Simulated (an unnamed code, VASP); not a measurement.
# FeNi (Tetrataenite) in two plane-wave programs

Aim: how closely do two programs agree when they are given the same cell, functional and k mesh? The cell comes out of the VASP series on this material, whose earlier steps may have relaxed, scaled or displaced it; both programs get it as it stands.

Method: plane waves, with VASP 6.6.1 beside it; relaxation of cell and atoms at PBEsol and relaxation of cell and atoms at PBE, in the unnamed code.

### Step 1. Starting point

It takes space group P4/mmm (No. 123, tetragonal). Conventional cell: a = 2.468 Å, b = 2.468 Å, c = 3.532 Å, α = 90.00°, β = 90.00°, γ = 90.00°. Ni has 4 Ni at 2.47 Å and 8 Fe at 2.48 Å nearest. Nearest to Fe lie 4 Fe at 2.47 Å and 8 Ni at 2.48 Å. Farther neighbours are not listed.

### Step 2. VASP: relaxation of cell and atoms, PBEsol

The relaxed volume is the usual yardstick between codes: its relative difference is about their pressure difference at one cell divided by the bulk modulus.

Lines of VASP's logs that name or quote its potential files are left out.

Input file INCAR:

```
SYSTEM = FeNi
PREC = Accurate
ENCUT = 450
EDIFF = 1E-06
NELM = 100
ISMEAR = 1
SIGMA = 0.15
LREAL = .FALSE.
ALGO = Normal
GGA = PS
NBANDS = 16
ISPIN = 2
MAGMOM = 1 3
LMAXMIX = 4
LORBIT = 11
LWAVE = .FALSE.
LCHARG = .FALSE.
KPAR = 4
IBRION = 2
NSW = 50
ISIF = 3
EDIFFG = -0.006
```

Input file POSCAR:

```
FeNi
1.0
    2.4680860064      0.0000000000      0.0000000000
    0.0000000000      2.4680860064      0.0000000000
    0.0000000000      0.0000000000      3.5321317086
Ni Fe
1 1
Direct
    0.5000000000      0.5000000000      0.5000000000
    0.0000000000      0.0000000000      0.0000000000
```

Input file KPOINTS:

```
Automatic mesh
0
Gamma
18 18 12
0 0 0
```

PAW data sets: Ni and Fe (PBE family, release 64).

The run is started by

```bash
$ mpirun -np 4 vasp_std
```

Numbers of over 12 decimals in the logs are rounded to 6 here.

The program printed:

```text
[banner, memory and clock lines left out]
running    4 mpi-ranks, on    1 nodes
 distrk:  each k-point on    1 cores,    4 groups
 distr:  one band on    1 cores,    1 groups

 POSCAR found type information on POSCAR NiFe
 POSCAR found :  2 types and       2 ions
|                                                                             |
|               ----> ADVICE to this user running VASP <----                  |
|                                                                             |
|     You enforced a specific xc type in the INCAR file but a different       |
|     [... a line on the potential file left out ...]
|     I HOPE YOU KNOW WHAT YOU ARE DOING!                                     |
|                                                                             |

 LDA part: xc-table for (Slater+PW92), standard interpolation
 POSCAR, INCAR and KPOINTS ok, starting setup
 FFT: planning ... GRIDC
 FFT: planning ... GRID_SOFT
 FFT: planning ... GRID
 WAVECAR not read
 entering main loop
       N       E                     dE             d eps       ncg     rms          rms(c)
DAV:   1     0.691915469724E+02    0.69192E+02   -0.80639E+03 26488   0.142E+03
DAV:   2    -0.155729568228E+02   -0.84765E+02   -0.77765E+02 24768   0.230E+02
DAV:   3    -0.175138518620E+02   -0.19409E+01   -0.19026E+01 30360   0.482E+01
DAV:   4    -0.175330857434E+02   -0.19234E-01   -0.19230E-01 32352   0.387E+00
DAV:   5    -0.175334096616E+02   -0.32392E-03   -0.32392E-03 30992   0.452E-01    0.167E+01
DAV:   6    -0.156828421555E+02    0.18506E+01   -0.12955E+01 26144   0.768E+01    0.989E+00
DAV:   7    -0.165950377573E+02   -0.91220E+00   -0.62203E+00 32120   0.732E+01    0.197E+01
DAV:   8    -0.151766584266E+02    0.14184E+01   -0.29513E+00 32904   0.516E+01    0.388E+00
DAV:   9    -0.151717040241E+02    0.49544E-02   -0.11711E-01 30152   0.518E+00    0.185E+00
DAV:  10    -0.151597321713E+02    0.11972E-01   -0.10422E-02 39840   0.218E+00    0.649E-01
DAV:  11    -0.151584196581E+02    0.13125E-02   -0.10647E-03 37064   0.614E-01    0.198E-01
DAV:  12    -0.151584672026E+02   -0.47544E-04   -0.25967E-04 36184   0.280E-01    0.741E-02
DAV:  13    -0.151584740383E+02   -0.68357E-05   -0.20748E-05 30760   0.953E-02    0.313E-02
DAV:  14    -0.151584769173E+02   -0.28790E-05   -0.29055E-06 24712   0.308E-02    0.130E-02
DAV:  15    -0.151584766893E+02    0.22798E-06   -0.57251E-07 13672   0.134E-02
   1 F= -.15158477E+02 E0= -.15158616E+02  d E =-.151585E+02  mag=     3.1654
 curvature:   0.00 expect dE= 0.000E+00 dE for cont linesearch  0.000E+00
 trial: gam= 0.00000 g(F)=  0.000E+00 g(S)=  0.344E-05 ort = 0.000E+00 (trialstep = 0.100E+01)
 search vector abs. value=  0.344E-05
 reached required accuracy - stopping structural energy minimisation
```

OUTCAR, selected parts (step 2):

```text
ion  position               nearest neighbor table
   1  0.500  0.500  0.500-   2 2.48   2 2.48   2 2.48   2 2.48   2 2.48   2 2.48   2 2.48   2 2.48

  LATTYP: Found a simple tetragonal cell.
 ALAT       =     2.4680860064
 C/A-ratio  =     1.4311218083

 Subroutine GETGRP returns: Found 16 space group operations
 (whereof 16 operations were pure point group operations)

The static configuration has the point symmetry D_4h.

 Found    385 irreducible k-points:

   k-points           NKPTS =    385   k-points in BZ     NKDIM =    385   number of bands    NBANDS=     16

   dimension x,y,z NGX =    18 NGY =   18 NGZ =   24
   dimension x,y,z NGXF=    36 NGYF=   36 NGZF=   48

   ENCUT  =  450.0 eV  33.07 Ry    5.75 a.u.   4.27  4.27  6.11*2*pi/ulx,y,z

   NELECT =      18.0000    total number of electrons

 k-points in reciprocal lattice and weights: Automatic mesh
   0.00000000  0.00000000  0.00000000       0.000
   0.05555556  0.00000000  0.00000000       0.001
   0.11111111  0.00000000  0.00000000       0.001
   0.16666667  0.00000000  0.00000000       0.001
   0.22222222  0.00000000  0.00000000       0.001
   0.27777778  0.00000000  0.00000000       0.001
   0.33333333  0.00000000  0.00000000       0.001
   0.38888889  0.00000000  0.00000000       0.001
   0.44444444  0.00000000  0.00000000       0.001
[...]
0.50000000  0.44444444  0.50000000       0.001
   0.50000000  0.50000000  0.50000000       0.000

 average (electrostatic) potential at core
       1 -83.2650       2 -41.1230

 E-fermi :   7.9200

 spin component 1
 k-point     1 :       0.0000    0.0000    0.0000
  band No.  band energies     occupation
    ...
      7       6.3747      1.00000
      8       6.5831      1.00000
      9       7.3680      1.00000
     10       7.5904      1.00402
     11       7.5904      1.00402
     12      10.1880     -0.00000
     13      17.4629      0.00000
     14      23.0637      0.00000
     15      23.0637      0.00000
     16      28.1337      0.00000

 k-point     2 :       0.0556    0.0000    0.0000
  band No.  band energies     occupation
    ...
      7       6.3775      1.00000
      8       6.5621      1.00000
      9       7.3269      1.00000
     10       7.3679      1.00000
     11       7.5759      1.00276
     12      10.4906     -0.00000
     13      17.4763      0.00000
     14      22.2633      0.00000
     15      23.1935      0.00000
     16      28.5900      0.00000

 k-point     3 :       0.1111    0.0000    0.0000
  band No.  band energies     occupation
    ...
      7       6.3927      1.00000
      8       6.5020      1.00000
      9       6.8870      1.00000
     10       7.2106      1.00000
     11       7.5323      1.00079
     12      11.2121      0.00000
     13      17.5082      0.00000
     14      20.5935      0.00000
     15      23.5760      0.00000
     16      29.2006      0.00000

 k-point     4 :       0.1667    0.0000    0.0000
  band No.  band energies     occupation
    ...
      7       6.3592      1.00000
      8       6.4118      1.00000
      9       6.4440      1.00000
     10       7.0371      1.00000
     11       7.4604      1.00006
     12      12.1424      0.00000
     13      17.4540      0.00000
     14      18.8458      0.00000
     15      24.1930      0.00000
     16      29.0835      0.00000

 k-point     5 :       0.2222    0.0000    0.0000
  band No.  band energies     occupation
    ...
      7       5.8702      1.00000
      8       6.3044      1.00000
      9       6.5743      1.00000
     10       6.8311      1.00000
     11       7.3611      1.00000
     12      13.1979      0.00000
     13      16.4221      0.00000
     14      18.1543      0.00000
     15      25.0191      0.00000
     16      27.5658      0.00000

 k-point     6 :       0.2778    0.0000    0.0000
  band No.  band energies     occupation
    ...
      7       5.7790      1.00000
      8       6.1944      1.00000
      9       6.6182      1.00000
     10       6.8191      1.00000
     11       7.2363      1.00000
     12      14.3472      0.00000
     13      14.7070      0.00000
     14      18.3343      0.00000
     15      25.9493      0.00000
     16      26.0275      0.00000

  Total        0.0007383      0.0007383      0.0118943      0.0000000      0.0000000      0.0000000
  in kB        0.0549773      0.0549773      0.8857137      0.0000000      0.0000000      0.0000000
  external PRESSURE =       0.3318894 kB  Pullay stress =       0.0000000 kB

  energy-cutoff  :      450.00
  volume of cell :       21.52
      direct lattice vectors                 reciprocal lattice vectors
     2.468086006  0.000000000  0.000000000     0.405172266  0.000000000  0.000000000
     0.000000000  2.468086006  0.000000000     0.000000000  0.405172266  0.000000000
     0.000000000  0.000000000  3.532131709     0.000000000  0.000000000  0.283115150

 POSITION                                       TOTAL-FORCE (eV/Angst)
 -----------------------------------------------------------------------------------
      1.23404      1.23404      1.76607         0.000000      0.000000      0.000000
      0.00000      0.00000      0.00000         0.000000      0.000000      0.000000
 -----------------------------------------------------------------------------------
    total drift:                                0.000000     -0.000000     -0.000000

  FREE ENERGIE OF THE ION-ELECTRON SYSTEM (eV)
  ---------------------------------------------------
  free  energy   TOTEN  =       -15.1584766893 eV

  energy  without entropy=      -15.1588943119  energy(sigma->0) =      -15.15861590

 reached required accuracy - stopping structural energy minimisation

 total charge
# of ion       s       p       d       tot
------------------------------------------
    1        0.538   0.578   8.330   9.446
    2        0.495   0.544   6.231   7.270
--------------------------------------------------
tot          1.033   1.122  14.561  16.717

 magnetization (x)
# of ion       s       p       d       tot
------------------------------------------
    1       -0.027  -0.061   0.703   0.615
    2       -0.001  -0.020   2.558   2.537
--------------------------------------------------
tot         -0.028  -0.081   3.261   3.152

[... 6 further parts left out ...]
```

The run keeps the 16 symmetry operations of its start, so it cannot find a distortion of lower symmetry.

[end of part 1 of 2]

[Lines on the potential files, build, host, timing and source positions are cut from VASP's logs without a mark.]

[Logs are printed without paths, hosts, clocks, repeated set-up lines and the standing remarks that a program may print on its own settings, such as how far it seeks lower states.]

[Hosts, paths, dates, database ids (printed as entryN), source tags and the programs' standing remarks are cut or masked in the printed files.]
